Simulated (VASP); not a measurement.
# Sn with PBE + D3(BJ): from relaxation to properties, part 2 of 2

What structure and properties does PBE + D3(BJ) give Sn, and how near are they to the measured ones? The start is a cell from a database of measured crystal structures.

VASP 6.6.1; PBE with D3(BJ); plane waves and PAW (Sn_d).

So far. Step 5 (Density of states (PBE + D3(BJ))): The finer mesh and the other smearing move the Fermi level by +0.05 eV from the 8×8×8 run, a small shift, which tests the Fermi level alone. Of the states within 0.3 eV of the Fermi level, the largest shares in the PAW spheres are Sn p 42 % and Sn s 10 %. The rest lies in smaller channels or between the spheres. The relaxed cell has a = 5.797, c = 3.236 Å (conventional setting).

The database entry behind the starting cell differs from later determinations by our own check (about 0.15 % long, nanocrystals), so it need not match the best structure at ambient conditions.

### Step 7. Independent-particle dielectric function (PBE + D3(BJ)) (continued)

The imaginary dielectric function has structure finer than the step of the table below, so its rows give means over 0.5 eV, whole bins alone (the curve runs from 0 to 25.0 eV). Peaks (eV: height): xx 0.18: 62.6, 1.10: 71.6; zz 1.10: 57.1.

The imaginary dielectric function by photon energy; means over each step:

```
photon energy (eV)      xx      zz
               0.5    44.7    19.6
               1.0    55.7    46.8
               1.5    39.8    41.2
               2.0    20.0    27.6
               2.5    6.73    13.8
               3.0    6.29    12.3
               3.5    7.60    10.2
               4.0    5.60    7.12
               4.5    4.88    4.35
               5.0    4.25    3.32
               5.5    2.84    1.89
               6.0    2.03    1.61
               6.5    1.50    1.26
               7.0    1.09   0.959
               7.5   0.876   0.742
               8.0   0.791   0.702
               8.5   0.606   0.670
               9.0   0.673   0.593
               9.5   0.488   0.494
              10.0   0.501   0.537
              10.5   0.434   0.441
              11.0   0.247   0.371
              11.5   0.300   0.363
              12.0   0.258   0.323
              12.5   0.185   0.255
              13.0   0.202   0.219
              13.5   0.160   0.194
              14.0   0.137   0.157
              14.5   0.156   0.129
              15.0   0.101   0.125
              15.5  0.0901  0.0867
              16.0  0.0877  0.0841
              16.5  0.0715  0.0843
              17.0  0.0798  0.0772
              17.5  0.0640  0.0612
              18.0  0.0592  0.0620
              18.5  0.0589  0.0619
              19.0  0.0547  0.0590
              19.5  0.0526  0.0664
              20.0  0.0443  0.0614
              20.5  0.0461  0.0545
              21.0  0.0572  0.0643
              21.5   0.190   0.200
              22.0   0.234   0.256
              22.5   0.233   0.243
              23.0   0.230   0.257
              23.5   0.208   0.225
              24.0   0.262   0.254
              24.5   0.256   0.234
```

Table of real dielectric function by photon energy:

```
photon energy (eV)      xx        zz
               0.0     139      51.5
               0.5    39.1      49.1
               1.0    39.6      40.9
               1.5   -14.5    -0.349
               2.0   -19.7     -8.36
               2.5   -7.96     -6.92
               3.0   -3.30     -4.23
               3.5   -3.22     -8.14
               4.0   -3.81     -6.73
               4.5   -2.38     -5.46
               5.0   -3.88     -5.27
               5.5   -2.81     -3.36
               6.0   -3.21     -2.87
               6.5   -1.81     -2.42
               7.0   -1.92     -1.81
               7.5   -1.18     -1.26
               8.0   -1.11     -1.04
               8.5  -0.737    -0.846
               9.0  -0.640    -0.647
               9.5  -0.461    -0.404
              10.0  -0.255    -0.347
              10.5  -0.319    -0.264
              11.0  -0.134   -0.0940
              11.5  0.0557   -0.0486
              12.0  0.0407  -0.00366
              12.5   0.176    0.0971
              13.0   0.246     0.163
              13.5   0.283     0.205
              14.0   0.377     0.290
              14.5   0.398     0.338
              15.0   0.431     0.398
              15.5   0.511     0.448
              16.0   0.552     0.521
              16.5   0.591     0.557
              17.0   0.637     0.593
              17.5   0.660     0.633
              18.0   0.700     0.677
              18.5   0.739     0.714
              19.0   0.763     0.740
              19.5   0.799     0.792
              20.0   0.839     0.803
              20.5   0.885     0.864
              21.0   0.966     0.940
              21.5    1.04      1.04
              22.0   0.926     0.895
              22.5   0.929     0.907
              23.0   0.900     0.865
              23.5   0.920     0.883
              24.0   0.903     0.869
              24.5   0.902     0.876
```

### Step 8. Electric field gradients (PBE + D3(BJ))

Field gradients probe how far the charge around each nucleus departs from cubic symmetry; LASPH keeps the non-spherical terms inside the spheres.

Input file INCAR:

```
SYSTEM = Sn
PREC = Accurate
ENCUT = 400
EDIFF = 1E-07
NELM = 100
ISMEAR = 1
SIGMA = 0.2
LREAL = .FALSE.
ALGO = Normal
GGA = PE
IVDW = 12
NBANDS = 20
LORBIT = 11
LWAVE = .FALSE.
LCHARG = .FALSE.
KPAR = 2
LEFG = .TRUE.
LASPH = .TRUE.
```

Input file POSCAR:

```
Sn
1.0
   -2.8984441621      2.8984441621      1.6181218377
    2.8984441621     -2.8984441621      1.6181218377
    2.8984441621      2.8984441621     -1.6181218377
Sn
2
Direct
    0.0000000000      0.0000000000      0.0000000000
    0.7500000000      0.2500000000      0.5000000000
```

Input file KPOINTS:

```
Automatic mesh
0
Gamma
8 8 8
0 0 0
```

PAW data sets: Sn_d (PBE family, release 64).

Command:

```sh
> mpirun -np 2 vasp_std
```

Elapsed: 10 s, on 2 MPI ranks of Intel Xeon 6975P-C (Granite Rapids), shared host; peak memory 0.36 GiB.

This step gave:

| Property | Result |
| --- | --- |
| bands | 20 |
| irreducible k-points | 59 |
| free energy (TOTEN) | -8.360 eV |
| energy at zero smearing | -8.361 eV |
| Fermi energy | 7.916 eV |
| pressure | 0.007734 GPa |

Electric field gradients, by row:

```
atom  Vxx (V/Å²)  Vyy (V/Å²)  Vzz (V/Å²)  asymmetry
 Sn1      -18.71       -18.7       37.41          0
 Sn2      -18.71       -18.7       37.41          0
```

The largest gradient, 37.41 V/Å², sits on Sn1 and like sites; the stable nuclei of Sn have no quadrupole moment in their ground state, so NMR and NQR don't see it.

### Step 9. Results

- relaxed volume: 27.19 Å³/atom
- relaxed conventional cell a, b, c: 5.797, 5.797, 3.236 Å
- space group after relaxing, within 0.02 Å: I4_1/amd (No. 141)
- band gap: none, a metal
- DOS at the Fermi level: 0.927 states/eV/cell
- highest zone-centre mode: 138 cm⁻¹
- largest field gradient Vzz: 37.41 V/Å² on Sn1

**Reading.** With PBE + D3(BJ), Sn relaxes to 27.19 Å³/atom in space group I4_1/amd (held by the symmetry of the run) and comes out as a metal. Against the listed cell the volume lies +0.1 % (a -0.7 %, c +1.5 %). Band structure (PBE + D3(BJ)): Of the bands kept, 4 cross the Fermi level on this path. Zone-centre phonons (PBE + D3(BJ)): The highest mode in this list at Γ lies at 137.8 cm⁻¹. Spin-orbit coupling is left out, and with elements this heavy it would split and shift bands near the Fermi level. The k-sampling is coarse for a metal, so the Fermi level, pressures and the shape of the cell carry errors. Modes at Γ alone can't show that the crystal is stable at other wave vectors. No search among competing phases was made. All values are for a static lattice at zero temperature.

Computed beside measured:

| quantity | measured | PBE with D3(BJ) |
| --- | --- | --- |
| lattice constant c (Å) | 3.182 | 3.236 (+1.7 %) |

Measured values from arxiv:1310.3080 (2013).

**Verdict.** The lattice constant c is off by +1.7 %: fair agreement. The grades are ours: good and fair within 0.8 and 2 % for the lattice constant c. Zero-point motion and thermal expansion are not in the computed lattice constants. As a rule both would widen the computed cell, so the excess over experiment is if anything larger than shown.

[Lines on the potential files, build, host, timing and source positions are cut from VASP's logs without a mark.]

[Logs are printed without paths, hosts, clocks, repeated set-up lines and the standing remarks that a program may print on its own settings, such as how far it seeks lower states.]

[Hosts, paths, dates, database ids (printed as entryN), source tags and the programs' standing remarks are cut or masked in the printed files.]

[A measured line is paired with the nearest computed mode of its activity, which favours agreement.]

[In band tables of VASP the shares of atoms and orbitals are scaled to a sum of 1 inside the atoms' spheres.]
